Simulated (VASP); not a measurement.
# What goes wrong when the gap of TlBiSe2 is computed with a bad input, part 2 of 2

Aim: see how common mistakes in a band-structure run show up, on TlBiSe2. The starting structure is a computed structure from the Materials Project. Cell and atoms stay as given unless a step says otherwise.

VASP 6.6.1.

Results so far: reference 0.083 eV; a cutoff far too low 0.160 eV.

## (5) Bands with a wide metal-type smearing

Level of this step: LDA; plane waves and PAW (Bi_d, Tl_d, Se) (VASP).

A slip made on purpose: a wide metal-type smearing. Against step 2 the input has ISMEAR = 1 and SIGMA = 1 (also changed: NELM).

Input file INCAR:

```
SYSTEM = TlBiSe2
PREC = Accurate
ENCUT = 350
EDIFF = 1E-06
NELM = 60
ISMEAR = 1
SIGMA = 1
LREAL = .FALSE.
ALGO = Normal
GGA = CA
NBANDS = 34
LORBIT = 11
LWAVE = .FALSE.
LCHARG = .FALSE.
KPAR = 4
```

Input file POSCAR:

```
TlBiSe2
1.0
    2.1411642013      1.2362017280      7.5849806900
   -2.1411642013      1.2362017280      7.5849806900
    0.0000000000     -2.4724034560      7.5849806900
Bi Tl Se
1 1 2
Direct
    0.0000000000      0.0000000000      0.0000000000
    0.5000000000      0.5000000000      0.5000000000
    0.2611963700      0.2611963700      0.2611963700
    0.7388036300      0.7388036300      0.7388036300
```

Input file KPOINTS:

```
Automatic mesh
0
Gamma
6 6 6
0 0 0
```

Input file KPOINTS_OPT:

```
Line mode
10
Line-mode
Reciprocal
  0.00000000   0.00000000   0.00000000 GAMMA
  0.50000000   0.00000000   0.00000000 L

  0.50000000   0.00000000   0.00000000 L
  0.50000000   0.18437503  -0.18437503 B1

  0.81562497   0.50000000   0.18437503 B
  0.50000000   0.50000000   0.50000000 Z

  0.50000000   0.50000000   0.50000000 Z
  0.00000000   0.00000000   0.00000000 GAMMA

  0.00000000   0.00000000   0.00000000 GAMMA
  0.34218752   0.00000000  -0.34218752 X

  0.65781248   0.34218752   0.00000000 Q
  0.50000000   0.50000000   0.00000000 F

  0.50000000   0.50000000   0.00000000 F
  0.65781248   0.65781248   0.18437503 P1

  0.65781248   0.65781248   0.18437503 P1
  0.50000000   0.50000000   0.50000000 Z

  0.50000000   0.00000000   0.00000000 L
  0.81562497   0.34218752   0.34218752 P
```

Potentials, in the order of the species: Bi_d, Tl_d and Se (LDA family, release 64).

Command:

```console
$ mpirun -np 4 vasp_std
```

What it wrote:

```text
[... set-up lines as in an earlier step ...]
 entering main loop
       N       E                     dE             d eps       ncg     rms          rms(c)
DAV:   1     0.259596190811E+03    0.25960E+03   -0.15091E+04  2208   0.848E+02
DAV:   2     0.515731258716E+01   -0.25444E+03   -0.24282E+03  2328   0.251E+02
DAV:   3    -0.172390518479E+02   -0.22396E+02   -0.22062E+02  2604   0.815E+01
DAV:   4    -0.178460922753E+02   -0.60704E+00   -0.60594E+00  2554   0.147E+01
[...]
DAV:  10    -0.172174254053E+02   -0.39696E-04   -0.49848E-04  2566   0.928E-02    0.292E-02
DAV:  11    -0.172174326628E+02   -0.72575E-05   -0.41673E-05  2678   0.283E-02    0.157E-02
DAV:  12    -0.172174332060E+02   -0.54320E-06   -0.42667E-06  2774   0.905E-03
   1 F= -.17217433E+02 E0= -.17328983E+02  d E =0.334650E+00
 Start KPOINTS_OPT (optional k-point list driver)
k-point batch [1-32\90]
       N       E                     dE             ncg
DAV:   1     0.170457665019E+03   -0.21181E+05     2208
DAV:   2    -0.809154475303E+04   -0.82620E+04     2396
DAV:   3    -0.883792917347E+04   -0.74638E+03     2648
DAV:   4    -0.885816870795E+04   -0.20240E+02     2462
DAV:   5    -0.885882234712E+04   -0.65364E+00     3148
DAV:   6    -0.885884040491E+04   -0.18058E-01     2686
DAV:   7    -0.885884112515E+04   -0.72024E-03     3242
DAV:   8    -0.885884113243E+04   -0.72806E-05     2016
DAV:   9    -0.885884113307E+04   -0.64238E-06     1802
[...]
k-point batch [65-90\90]
       N       E                     dE             ncg
DAV:   1     0.565601639339E+04   -0.20718E+05     1784
DAV:   2    -0.924089221743E+03   -0.65801E+04     1922
DAV:   3    -0.150553460033E+04   -0.58145E+03     2154
DAV:   4    -0.152111347560E+04   -0.15579E+02     2100
DAV:   5    -0.152161007478E+04   -0.49660E+00     2558
DAV:   6    -0.152162373555E+04   -0.13661E-01     2278
DAV:   7    -0.152162413875E+04   -0.40320E-03     2664
DAV:   8    -0.152162414230E+04   -0.35504E-05     1634
DAV:   9    -0.152162414259E+04   -0.28087E-06     1592
```

Run time: 3.5 min. Hardware: 4 MPI ranks of Intel Xeon Platinum 8488C (Sapphire Rapids), shared host; peak memory 1.4 GiB; 14 min of CPU time.

From OUTCAR (step 5):

```text
  Total       -2.6088079     -2.6088079     -3.0016079      0.0000000     -0.0000000      0.0000000
  in kB      -34.6982547    -34.6982547    -39.9226614      0.0000000     -0.0000000      0.0000000
  external PRESSURE =     -36.4397236 kB  Pullay stress =       0.0000000 kB

 POSITION                                       TOTAL-FORCE (eV/Angst)
 -----------------------------------------------------------------------------------
      0.00000      0.00000      0.00000        -0.000000      0.000000      0.000000
      0.00000      0.00000     11.37747         0.000000     -0.000000      0.000000
      0.00000      0.00000      5.94351         0.000000      0.000000     -0.069929
      0.00000      0.00000     16.81143         0.000000      0.000000      0.069929
 -----------------------------------------------------------------------------------
    total drift:                               -0.000000     -0.000000     -0.000000

  FREE ENERGIE OF THE ION-ELECTRON SYSTEM (eV)
  ---------------------------------------------------
  free  energy   TOTEN  =       -17.2174332060 eV

  energy  without entropy=      -17.5520836545  energy(sigma->0) =      -17.32898336

[... 2 parts as in an earlier step ...]

[... 1 further part left out ...]
[key lines of the parts left out:]
E-fermi :   4.3110
```

With a wide metal-type smearing the gap is 0.080 eV, -0.002 eV from the reference.

## (6) Bands with a hybrid's name typed into the meta-GGA tag

A slip made on purpose: a hybrid's name typed into the meta-GGA tag. Against step 2 the input has METAGGA = HSE06 and no GGA (also changed: NELM).

Input file INCAR:

```
SYSTEM = TlBiSe2
PREC = Accurate
ENCUT = 350
EDIFF = 1E-06
NELM = 60
ISMEAR = 0
SIGMA = 0.03
LREAL = .FALSE.
ALGO = Normal
NBANDS = 34
LORBIT = 11
LWAVE = .FALSE.
LCHARG = .FALSE.
KPAR = 4
METAGGA = HSE06
```

POSCAR is that of step 5.

KPOINTS is that of step 5.

KPOINTS_OPT is that of step 5.

Command:

```console
$ mpirun -np 4 vasp_std
```

What it wrote:

```text
[banner, memory and clock lines left out]
[...]
|                                                                             |
|     EEEEEEE  RRRRRR   RRRRRR   OOOOOOO  RRRRRR      ###     ###     ###     |
|     E        R     R  R     R  O     O  R     R     ###     ###     ###     |
|     E        R     R  R     R  O     O  R     R     ###     ###     ###     |
|     EEEEE    RRRRRR   RRRRRR   O     O  RRRRRR       #       #       #      |
|     E        R   R    R   R    O     O  R   R                               |
|     E        R    R   R    R   O     O  R    R      ###     ###     ###     |
|     EEEEEEE  R     R  R     R  OOOOOOO  R     R     ###     ###     ###     |
|                                                                             |
|     Error: One of the selected functionals does not exist.                  |
|                                                                             |
|       ---->  I REFUSE TO CONTINUE WITH THIS SICK JOB ... BYE!!! <----       |
|                                                                             |

1
1
1
1

[... 1 part as in an earlier step ...]
```

Wall time 4.8 s (4 MPI ranks).

VASP stopped with this message: “Error: One of the selected functionals does not exist”.

## (7) Comparison

| run | ended | gap (eV) | change (eV) | core minutes |
| --- | --- | --- | --- | --- |
| reference | converged | 0.083 | - | 12.5 |
| a cutoff far too low | converged | 0.16 | 0.077 | 1.93 |
| a fixed density without a density file | stopped by VASP | - | - | 0.32 |
| a wide metal-type smearing | converged | 0.08 | -0.002 | 14.0 |
| a hybrid's name typed into the meta-GGA tag | stopped by VASP | - | - | 0.32 |

Core minutes are wall time times ranks of the run shown, on a shared host.

## (8) What came out

```
reference gap                                        : 0.083 eV
gap with a cutoff far too low                        : 0.160 eV
gap with a wide metal-type smearing                  : 0.080 eV
run with a fixed density without a density file      : stopped by VASP
run with a hybrid's name typed into the meta-GGA tag : stopped by VASP
```

What this shows: VASP stopped by itself in the runs with a fixed density without a density file and a hybrid's name typed into the meta-GGA tag. Finished, but with signs in the output that stand out against the reference: a cutoff far too low, with the gap changed by +0.08 eV (signs: a stress of up to 692.1 GPa and forces of up to 0.53 eV/Å); a wide metal-type smearing, with the gap changed by less than 0.01 eV (signs: a large entropy term in the energy). Further runs on this material are not shown.

[Lines on the potential files, build, host, timing and source positions are cut from VASP's logs without a mark.]

[Logs are printed without paths, hosts, clocks, repeated set-up lines and the standing remarks that a program may print on its own settings, such as how far it seeks lower states.]

[Hosts, paths, dates, database ids (printed as entryN), source tags and the programs' standing remarks are cut or masked in the printed files.]
